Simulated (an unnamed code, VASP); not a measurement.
**SnAs: VASP beside the unnamed code**

Aim: how closely do two programs agree when they are given the same cell, functional and k mesh?

Main program and level: unnamed code; plane waves, with VASP 6.6.1 beside it; zone-centre phonons at PBEsol with D3(BJ) and zone-centre phonons at r2SCAN with rVV10.

The database entry behind the starting cell differs from later determinations by our own check (an axis about 0.7 % short against later determinations), so it need not match the best structure at ambient conditions.

## Step 1: The structure

It takes space group Fm-3m (No. 225, cubic). Conventional cell: a = 5.645 Å, b = 5.645 Å, c = 5.645 Å, α = 90.00°, β = 90.00°, γ = 90.00°. Nearest to Sn lie 6 As at 2.82 Å. As has 6 Sn at 2.82 Å nearest. Farther neighbours are not listed.

## Step 2: unnamed code: zone-centre phonons, PBEsol with D3(BJ)

The unnamed code runs on its default PAW (the set named soft_2) files.

Second derivatives magnify differences that forces hide, and they need a tight electronic threshold.

input.yaml

```yaml
crystal:
  lattice:
    - [0.0, 2.8223487543, 2.8223487543]
    - [2.8223487543, 0.0, 2.8223487543]
    - [2.8223487543, 2.8223487543, 0.0]
  atoms:
    - { symbol: Sn, position: [0.0, 0.0, 0.0] }
    - { symbol: As, position: [0.5, 0.5, 0.5] }
hamiltonian:
  xc: pbesol
  pseudopotentials: { kind: paw }
  dispersion: d3bj
kpoints:
  mp_grid: { grid: [12, 12, 12] }
scf:
  occupations: { method: methfessel_paxton, width: 0.15 }
phonons:
  method: dfpt
  qpoints: [[0, 0, 0]]
```

The run is started by

```bash
$ dft run input.yaml --threads 4 --pin off --max-ram 9216MiB --backend cpu --events-out ev --progress --plain --runs-dir out
```

Numbers of over 12 decimals in the logs are rounded to 6 here.

The program printed:

```text
Engine: dft, x86_64-unknown-linux-gnu
Pseudopotentials: kind: paw
Pseudopotential: Sn, paw, valence charge 14, recommended cutoff 420 eV (normal), Sn.paw
Pseudopotential: As, paw, valence charge 15, recommended cutoff 420 eV (normal), As.paw
Functional definition: PBEsol
  exchange = pbesol_x
  correlation = pbesol_c
Crystal: 2 atoms, lattice volume = 44.964 Å³
Basis set: ecut = 420 eV, 893 PW (Γ), exchange–correlation on 54×54×54 points (8 copies of the dense FFT grid, shifted against one another)
Bands: 19, of which v1, the nominal top of the filled ones, is band 15 counted from 1 (14 counted from 0)
Symmetry: 48 space group operations
k-points: 163 of 1728 (irreducible under 8 space group operations, time reversal used)
Non-local potential: Sn, projectors of the file, l = 0: 2, l = 1: 2, l = 2: 2, l = 3: 2
Non-local potential: As, projectors of the file, l = 0: 2, l = 1: 2, l = 2: 3, l = 3: 1
PAW form: soft (Blöchl's): semilocal exchange-correlation on the pseudo side does not see the compensation charge
PAW frozen core: Sn, regenerated for the run's functional, and the local potential with it (the file was generated under x = pbe(κ = 0.804, μ = 0.219515), c = pbe(β = 0.066725))
PAW frozen core: As, regenerated for the run's functional, and the local potential with it (the file was generated under x = pbe(κ = 0.804, μ = 0.219515), c = pbe(β = 0.066725))
PAW one-centre angular grid: Sn, 590 points (default); XC on 64 Gauss nodes
PAW one-centre angular grid: As, 590 points (default); XC on 64 Gauss nodes
Initial density: superposition of atomic densities (neutral atoms: chi_scale 0, normalization atom), corrected by the library's trained network
Initial wavefunctions: pseudopotential atomic-orbital guess
Functional: x = pbesol(κ = 0.804, μ = 0.123457), c = pbesol(β = 0.046)
SCF iter   1: F=—  HF=-10763.796893 eV  |F-HF|=—  |Δ(HF+E_count)|=         —  Δρ=2.82e-3  dr2=4.59e-3  ethr=1.77e-3  ⟨swp⟩=5.1  Hψ=14519  notcnv=0
preconditioner: auto → Kerker (q_TF=auto, 2.536 Å⁻¹)  [metal: Δε(μ)=0.092 eV  Ē_g=18.505 eV  σ=0.150 eV  W_gap=0.47  n_scr=14 (ndim 8)  ℏωp=24.1 eV  f_vac=0.000  D(μ)=0.34/eV (n_scr^D=0)]
SCF iter   2: F=—  HF=-10763.794399 eV  |F-HF|=—  |Δ(HF+E_count)|=   2.49e-3  S|Δr|=    0.00e0  Δρ=1.75e-3  dr2=1.71e-3  ethr=1.58e-5  ⟨swp⟩=2.4  Hψ=6824  notcnv=0
preconditioner: auto → none  [insulator: Δε(μ)=0.101 eV  Ē_g=18.517 eV  σ=0.150 eV  W_gap=0.52  n_scr=14 (ndim 8)  ℏωp=24.1 eV  f_vac=0.000  D(μ)=0.34/eV (n_scr^D=0)  ε∞_Penn≈2.7]
SCF iter   3: F=—  HF=-10763.793969 eV  |F-HF|=—  |Δ(HF+E_count)|=   4.30e-4  S|Δr|=    0.00e0  Δρ=4.98e-4  dr2=5.61e-5  ethr=5.91e-6  ⟨swp⟩=2.0  Hψ=4627  notcnv=0
SCF iter   4: F=—  HF=-10763.793935 eV  |F-HF|=—  |Δ(HF+E_count)|=   3.40e-5  S|Δr|=    0.00e0  Δρ=1.46e-4  dr2=8.05e-6  ethr=1.94e-7  ⟨swp⟩=2.0  Hψ=5436  notcnv=0
SCF iter   5: F=—  HF=-10763.793935 eV  |F-HF|=—  |Δ(HF+E_count)|=   1.48e-7  S|Δr|=    0.00e0  Δρ=4.78e-5  dr2=1.91e-6  ethr=2.78e-8  ⟨swp⟩=3.0  Hψ=5505  notcnv=0
SCF iter   6: F=—  HF=-10763.793935 eV  |F-HF|=—  |Δ(HF+E_count)|=   7.97e-7  S|Δr|=    0.00e0  Δρ=6.33e-6  dr2=2.63e-8  ethr=6.57e-9  ⟨swp⟩=2.1  Hψ=3752  notcnv=0
SCF iter   7: F=—  HF=-10763.793935 eV  |F-HF|=—  |Δ(HF+E_count)|=   1.50e-9  S|Δr|=    0.00e0  Δρ=2.09e-6  dr2=1.17e-9  ethr=9.07e-11  ⟨swp⟩=2.1  Hψ=4957  notcnv=0
SCF iter   8: F=-10763.793935 eV  HF=-10763.793935 eV  |F-HF|=1.82e-12  |Δ(HF+E_count)|=  6.68e-10  S|Δr|=    0.00e0  Δρ=9.58e-8  dr2=2.53e-12  ethr=1.00e-12  ⟨swp⟩=5.4  Hψ=16093  notcnv=0
SCF 1 converged in 8 iterations: F = -10763.793935 eV  dr2 = 2.53e-12
  greatest PAW one-centre occupation: 0.999 electrons in one spin orbital (limit 2), on the As atom at site 1 (counted from 0), in its partial waves of l = 2
DFPT response loops at Γ: preconditioner auto → Kerker (q_TF=auto, 2.536 Å⁻¹) (partly filled bands, converged f_vac=0.000); β = 1.00, the filter's whole step (`scf.mixing.beta` (0.50) is not read by the response loops under this deck's `scf.mixing.preconditioner`; to damp them name `kerker` or `kerker_dos`, under which they read `scf.mixing.beta`, and type it under 1.00, their step now; both keys bind the ground state too); Broyden in place of MSR1
SCF converged after 8 iterations
Stability not checked: this state was not tested for a lower state beside it, because cold or Methfessel-Paxton smearing, or corrected tetrahedra, fill the levels in a way that the test cannot read (fill_not_monotonic; see scf.lower_state_search)
Free energy (F): -10763.793935 eV
Harris-Foulkes:  -10763.793935 eV  (|F-HF|=1.82e-12)
Internal energy: -10763.794342 eV  (E = F + TS)
E sigma→0 (E₀):  -10763.794036 eV
Entropy (-TS):   0.000407 eV (0.204 meV/atom)
Fermi energy:    11.688383 eV
--- Per-component energies (eV) ---
  E_band       = -283.573334
  E_kinetic    = 291.764873
  E_local      = -2413.242214  (includes V_loc(G=0)·N_el)
  E_nonlocal   = -698.674030
  E_hartree    = 1418.912570
  E_xc         = -458.983845
  E_vxc        = -177.553349  (∫ρ·V_xc dr)
  E_paw        = -5858.212772  (= ΣΔE_a)
  E_vpaw       = -123.693801  (= ΣTr[D̂ρ^β])
  E_aug_tail   = 0.000003  (compensation charges beyond the density's cutoff)
  E_ewald      = -3045.789939
  E_disp       = -0.820257  (pairwise vdW)
  E_core_change = 1.251268  (= ΣΔE_core)
  E_smearing   = 0.000407  (= −TS)
  E_closure    = 0.000000  (closes the sum)
  Σ components = -10763.793935   (vs F -10763.793935, Δ=0.00e0)
--- Band table (eV; the first three rows and the last of 163) ---
  k-point 0: bands = [... 11 lower, 9.2262, 10.4737, 10.4737, 10.4737, 17.2729, 17.2729, 17.2729, 17.6224]
  k-point 1: bands = [... 11 lower, 8.3640, 10.4821, 10.4821, 11.1609, 16.6493, 16.6844, 16.6844, 17.6771]
  k-point 2: bands = [... 11 lower, 7.0237, 10.5164, 10.5164, 11.9463, 15.6603, 15.6603, 15.8393, 17.7064]
  k-point 162: bands = [... 11 lower, 4.4148, 6.5332, 6.5332, 12.6159, 13.8652, 17.5972, 17.5972, 20.7990]
--- Phonons (Γ-DFPT): 2 representative perturbations + reference, on 163 of 1728 k-points (Σ response iterations 6) ---
  k mesh reduced under 8 symmetry operations, with k and −k counted as one. Each operation leaves every solved perturbation unchanged. A smaller set is not used because it would not reduce the number of displacements times k-points to solve
  ASR residual: 1.280e-4 → 0.000e0 eV/Å²; symmetrization residual: 1.124e-6 eV/Å²
  pairwise dispersion correction: d3bj (s6 = 1.0, s8 = 2.9491, a1 = 0.4466, a2_bohr = 6.1742), with the weights of each atom's references fixed at the reference crystal's, and the forces and stress that the weights' published response gives there kept as a pressure on the atom's counted neighbours (hamiltonian.dispersion)
  ASR residual per site (eV/Å²): 5.88e-5 1.28e-4
  Γ frequencies (cm⁻¹): 0.00 0.00 0.00 110.25 110.25 110.25
  non-analytic LO–TO correction: not included (Born effective charges unavailable; polar crystals: no LO–TO splitting at Γ)
--- Phonons (arbitrary-q DFPT): 1 explicit q-point ---
  q = [0, 0, 0] (of the zone-centre solve; hermiticity 1.09e-6, symmetrization 1.49e-12): 0.00 0.00 0.00 110.25 110.25 110.25
  sum rule: each row above includes the acoustic sum rule's correction from the zone centre's row sums; it moved no ω² by more than (0.68 cm⁻¹)²
```

The job ended after 7.6 s (4 threads of Intel Xeon Platinum 8488C (Sapphire Rapids), shared host; peak memory 0.77 GiB; 27 s of CPU time).

## Step 3: VASP: zone-centre phonons, PBEsol with D3(BJ)

The same cell, functional, mesh and smearing now go to VASP, with its own data sets and cutoff.

Lines of VASP's logs that name or quote its potential files are left out.

INCAR

```
SYSTEM = SnAs
PREC = Accurate
ENCUT = 450
EDIFF = 1E-08
NELM = 100
ISMEAR = 1
SIGMA = 0.15
LREAL = .FALSE.
ALGO = Normal
GGA = PS
IVDW = 12
NBANDS = 15
LORBIT = 11
LWAVE = .FALSE.
LCHARG = .FALSE.
KPAR = 2
IBRION = 6
NFREE = 2
POTIM = 0.015
NSW = 1
ISIF = 2
```

POSCAR

```
SnAs
1.0
    0.0000000000      2.8223487543      2.8223487543
    2.8223487543      0.0000000000      2.8223487543
    2.8223487543      2.8223487543      0.0000000000
Sn As
1 1
Direct
    0.0000000000      0.0000000000      0.0000000000
    0.5000000000      0.5000000000      0.5000000000
```

KPOINTS

```
Automatic mesh
0
Gamma
12 12 12
0 0 0
```

PAW data sets: Sn_d and As (PBE family, release 64).

The run is started by

```bash
$ mpirun -np 2 vasp_std
```

The program printed:

```text
[banner, memory and clock lines left out]
running    2 mpi-ranks, on    1 nodes
 distrk:  each k-point on    1 cores,    2 groups
 distr:  one band on    1 cores,    1 groups

 POSCAR found type information on POSCAR SnAs
 POSCAR found :  2 types and       2 ions
|                                                                             |
|               ----> ADVICE to this user running VASP <----                  |
|                                                                             |
|     You enforced a specific xc type in the INCAR file but a different       |
|     [... a line on the potential file left out ...]
|     I HOPE YOU KNOW WHAT YOU ARE DOING!                                     |
|                                                                             |

 LDA part: xc-table for (Slater+PW92), standard interpolation
 POSCAR, INCAR and KPOINTS ok, starting setup
 FFT: planning ... GRIDC
 FFT: planning ... GRID_SOFT
 FFT: planning ... GRID
 WAVECAR not read
 entering main loop
       N       E                     dE             d eps       ncg     rms          rms(c)
DAV:   1     0.106558050802E+03    0.10656E+03   -0.84565E+03  2230   0.145E+03
DAV:   2    -0.136947291630E+01   -0.10793E+03   -0.10507E+03  2342   0.346E+02
DAV:   3    -0.947329335976E+01   -0.81038E+01   -0.80513E+01  2769   0.838E+01
DAV:   4    -0.964531426505E+01   -0.17202E+00   -0.17199E+00  2482   0.132E+01
DAV:   5    -0.965127704734E+01   -0.59628E-02   -0.59626E-02  3111   0.231E+00    0.293E+00
DAV:   6    -0.954681137531E+01    0.10447E+00   -0.18588E-01  3220   0.495E+00    0.173E+00
DAV:   7    -0.953614334668E+01    0.10668E-01   -0.50060E-02  2951   0.192E+00    0.544E-01
DAV:   8    -0.953497449157E+01    0.11689E-02   -0.44328E-03  2713   0.775E-01    0.689E-02
DAV:   9    -0.953496553813E+01    0.89534E-05   -0.33143E-04  2922   0.226E-01    0.589E-02
DAV:  10    -0.953496495502E+01    0.58311E-06   -0.25183E-05  2609   0.371E-02    0.330E-02
DAV:  11    -0.953496261364E+01    0.23414E-05   -0.85020E-06  3240   0.301E-02    0.481E-03
DAV:  12    -0.953496234452E+01    0.26912E-06   -0.95480E-07  2797   0.105E-02    0.309E-03
DAV:  13    -0.953496232962E+01    0.14900E-07   -0.19571E-08  2321   0.130E-03    0.205E-03
DAV:  14    -0.953496231167E+01    0.17951E-07   -0.73673E-08  2736   0.321E-03    0.234E-04
DAV:  15    -0.953496231433E+01   -0.26589E-08   -0.46033E-09  1507   0.483E-04
   1 F= -.10354978E+02 E0= -.10355104E+02  d E =0.375024E-03
[...]
2 F= -.10354749E+02 E0= -.10354875E+02  d E =0.377673E-03
[...]
3 F= -.10354749E+02 E0= -.10354875E+02  d E =0.377675E-03
[...]
4 F= -.10354743E+02 E0= -.10354869E+02  d E =0.377677E-03
 Finite differences progress:
  Degree of freedom:   2/  2
  Displacement:        1/  2
  Total:               3/  4
 bond charge predicted
       N       E                     dE             d eps       ncg     rms          rms(c)
DAV:   1    -0.953392030888E+01    0.80610E-03   -0.31070E-01  4981   0.224E+00    0.117E-01
DAV:   2    -0.953477138681E+01   -0.85108E-03   -0.97838E-03  5779   0.551E-01    0.470E-02
DAV:   3    -0.953472898073E+01    0.42406E-04   -0.11368E-04  5954   0.726E-02    0.175E-02
DAV:   4    -0.953472686466E+01    0.21161E-05   -0.17593E-05  5877   0.247E-02    0.539E-03
DAV:   5    -0.953472640001E+01    0.46465E-06   -0.21215E-06  5534   0.946E-03    0.678E-04
DAV:   6    -0.953472641701E+01   -0.17003E-07   -0.19784E-07  6286   0.305E-03    0.443E-04
DAV:   7    -0.953472641357E+01    0.34461E-08   -0.65959E-09  4264   0.598E-04
   5 F= -.10354743E+02 E0= -.10354869E+02  d E =0.377668E-03
 Finite differences progress:
  Degree of freedom:   2/  2
  Displacement:        2/  2
  Total:               4/  4
```

From OUTCAR (step 3):

```text
ion  position               nearest neighbor table
   1  0.000  0.000  0.000-   2 2.82   2 2.82   2 2.82   2 2.82   2 2.82   2 2.82
   2  0.500  0.500  0.500-   1 2.82   1 2.82   1 2.82   1 2.82   1 2.82   1 2.82

  LATTYP: Found a face centered cubic cell.
 ALAT       =     5.6446975086

 Subroutine GETGRP returns: Found 48 space group operations
 (whereof 48 operations were pure point group operations)

The static configuration has the point symmetry O_h .

 Found     72 irreducible k-points:

   k-points           NKPTS =     72   k-points in BZ     NKDIM =     72   number of bands    NBANDS=     15

   dimension x,y,z NGX =    28 NGY =   28 NGZ =   28
   dimension x,y,z NGXF=    56 NGYF=   56 NGZF=   56

   ENCUT  =  450.0 eV  33.07 Ry    5.75 a.u.   6.90  6.90  6.90*2*pi/ulx,y,z

   NELECT =      19.0000    total number of electrons

 k-points in reciprocal lattice and weights: Automatic mesh
   0.00000000  0.00000000  0.00000000       0.001
   0.08333333  0.00000000  0.00000000       0.005
   0.16666667  0.00000000  0.00000000       0.005
   0.25000000  0.00000000  0.00000000       0.005
   0.33333333  0.00000000  0.00000000       0.005
   0.41666667  0.00000000  0.00000000       0.005
   0.50000000  0.00000000  0.00000000       0.002
   0.08333333  0.08333333  0.00000000       0.003
   0.16666667  0.08333333  0.00000000       0.014
[...]
-0.33333333  0.50000000  0.16666667       0.007
  -0.25000000  0.50000000  0.25000000       0.003

 Edisp (eV)   -0.82002

 average (electrostatic) potential at core
       1 -99.4665       2 -47.0036

 E-fermi :   7.4924

 k-point     1 :       0.0000    0.0000    0.0000
  band No.  band energies     occupation
    ...
      6      -6.1024      2.00000
      7       5.0448      2.00000
      8       6.2783      2.00000
      9       6.2792      2.00000
     10       6.2792      2.00000
     11      13.0644      0.00000
     12      13.0644      0.00000
     13      13.0752      0.00000
     14      13.4126      0.00000
     15      13.4224      0.00000

 k-point     2 :       0.0833    0.0000    0.0000
  band No.  band energies     occupation
    ...
      6      -6.0150      2.00000
      7       4.1770      2.00000
      8       6.2870      2.00000
      9       6.2876      2.00000
     10       6.9708      2.00001
     11      12.4412      0.00000
     12      12.4816      0.00000
     13      12.4910      0.00000
     14      13.4708      0.00000
     15      13.6469      0.00000

 k-point     3 :       0.1667    0.0000    0.0000
  band No.  band energies     occupation
    ...
      5     -14.0488      2.00000
      6      -5.7555      2.00000
      7       2.8331      2.00000
      8       6.3213      2.00000
      9       6.3219      2.00000
     10       7.7571     -0.03165
     11      11.4586      0.00000
     12      11.4599      0.00000
     13      11.6412      0.00000
     14      13.5023      0.00000
    ...

 Edisp (eV)   -0.82002

  Total       0.00849    -0.00080    -0.00080     0.00000     0.00000    -0.00000
  in kB       0.30235    -0.02833    -0.02833     0.00000     0.00000    -0.00000
  external pressure =        0.08 kB  Pullay stress =        0.00 kB

  energy-cutoff  :      450.00
  volume of cell :       44.96
      direct lattice vectors                 reciprocal lattice vectors
     0.000000000  2.822348754  2.822348754    -0.177157412  0.177157412  0.177157412
     2.822348754  0.000000000  2.822348754     0.177157412 -0.177157412  0.177157412
     2.822348754  2.822348754  0.000000000     0.177157412  0.177157412 -0.177157412

 POSITION                                       TOTAL-FORCE (eV/Angst)
 -----------------------------------------------------------------------------------
      0.00000      0.00000      0.00000        -0.031447      0.000000      0.000000
      2.80735      2.82235      2.82235         0.031447      0.000000      0.000000
 -----------------------------------------------------------------------------------
    total drift:                               -0.000016     -0.000000     -0.000000

  FREE ENERGIE OF THE ION-ELECTRON SYSTEM (eV)
  ---------------------------------------------------
  free  energy   TOTEN  =       -10.3547431500 eV

  energy  without entropy=      -10.3551208178  energy(sigma->0) =      -10.35486904

 Eigenvectors and eigenvalues of the dynamical matrix
 ----------------------------------------------------

   1 f  =    3.333557 THz    20.945354 2PiTHz  111.195480 cm-1    13.786476 meV
             X         Y         Z           dx          dy          dz
      0.000000  0.000000  0.000000     0.000000    0.620163    0.000000
      2.822349  2.822349  2.822349     0.000000   -0.784473    0.000000

   2 f  =    3.333557 THz    20.945354 2PiTHz  111.195480 cm-1    13.786476 meV
             X         Y         Z           dx          dy          dz
      0.000000  0.000000  0.000000    -0.620163    0.000000    0.000000
      2.822349  2.822349  2.822349     0.784473    0.000000    0.000000

   3 f  =    3.333557 THz    20.945354 2PiTHz  111.195480 cm-1    13.786476 meV
             X         Y         Z           dx          dy          dz
      0.000000  0.000000  0.000000     0.000000    0.000000   -0.620163
      2.822349  2.822349  2.822349     0.000000    0.000000    0.784473

   4 f/i=    0.007968 THz     0.050067 2PiTHz    0.265800 cm-1     0.032955 meV
             X         Y         Z           dx          dy          dz
      0.000000  0.000000  0.000000     0.784473    0.000000    0.000000
      2.822349  2.822349  2.822349     0.620163    0.000000    0.000000

   5 f/i=    0.007968 THz     0.050067 2PiTHz    0.265800 cm-1     0.032955 meV
             X         Y         Z           dx          dy          dz
      0.000000  0.000000  0.000000     0.000000   -0.784473    0.000000
      2.822349  2.822349  2.822349     0.000000   -0.620163    0.000000

   6 f/i=    0.007968 THz     0.050067 2PiTHz    0.265800 cm-1     0.032955 meV
             X         Y         Z           dx          dy          dz
      0.000000  0.000000  0.000000     0.000000    0.000000    0.784473
      2.822349  2.822349  2.822349     0.000000    0.000000    0.620163

 ELASTIC MODULI CONTR FROM IONIC RELAXATION (kBar)
 Direction    XX          YY          ZZ          XY          YZ          ZX
 --------------------------------------------------------------------------------
 XX           0.0000      0.0000      0.0000      0.0000      0.0000      0.0000
 YY           0.0000      0.0000      0.0000      0.0000      0.0000      0.0000
 ZZ           0.0000      0.0000      0.0000      0.0000      0.0000      0.0000
 XY           0.0000      0.0000      0.0000      0.0000      0.0000      0.0000
 YZ           0.0000      0.0000      0.0000      0.0000      0.0000      0.0000
 ZX           0.0000      0.0000      0.0000      0.0000      0.0000      0.0000
 --------------------------------------------------------------------------------

 total charge
# of ion       s       p       d       tot
------------------------------------------
    1        1.221   0.982  10.027  12.229
    2        1.265   1.464   0.038   2.767
--------------------------------------------------
tot          2.486   2.446  10.065  14.997

[... 3 further parts left out ...]
```

CONTCAR:

```
SnAs
   1.00000000000000
     0.0000000000000000    2.8223487543000001    2.8223487543000001
     2.8223487543000001    0.0000000000000000    2.8223487543000001
     2.8223487543000001    2.8223487543000001    0.0000000000000000
  Sn              As
     1     1
Direct
     0.0000000000000000    0.0000000000000000    0.0000000000000000
     0.5026573611742962    0.4973426388257038    0.4973426388257038
```

## Step 4: Comparison

Known differences besides the PAW data sets themselves: the data sets hold 29 valence electrons in the unnamed code (default PAW (the set named soft_2) files) and 19 in VASP; the cutoff is 420 eV in the unnamed code and 450 eV in VASP; the unnamed code makes its cores anew for this functional, VASP keeps those of its PBE data sets; VASP leaves aspherical gradient terms in its spheres out (LASPH is not set), the unnamed code keeps them; the unnamed code takes the dispersion share of the force constants at frozen C6 weights, VASP differentiates the full forces; VASP uses finite displacements, the unnamed code perturbation theory. Total energies have different zeros and are not compared.

The two programs side by side:

| quantity | unnamed code | VASP | difference |
| --- | --- | --- | --- |
| mode 4 to 6 (cm⁻¹) | 110.2 | 111.2 | -0.85 % |

[end of part 1 of 2]

[Lines on the potential files, build, host, timing and source positions are cut from VASP's logs without a mark.]

[Logs are printed without paths, hosts, clocks, repeated set-up lines and the standing remarks that a program may print on its own settings, such as how far it seeks lower states.]

[Hosts, paths, dates, database ids (printed as entryN), source tags and the programs' standing remarks are cut or masked in the printed files.]
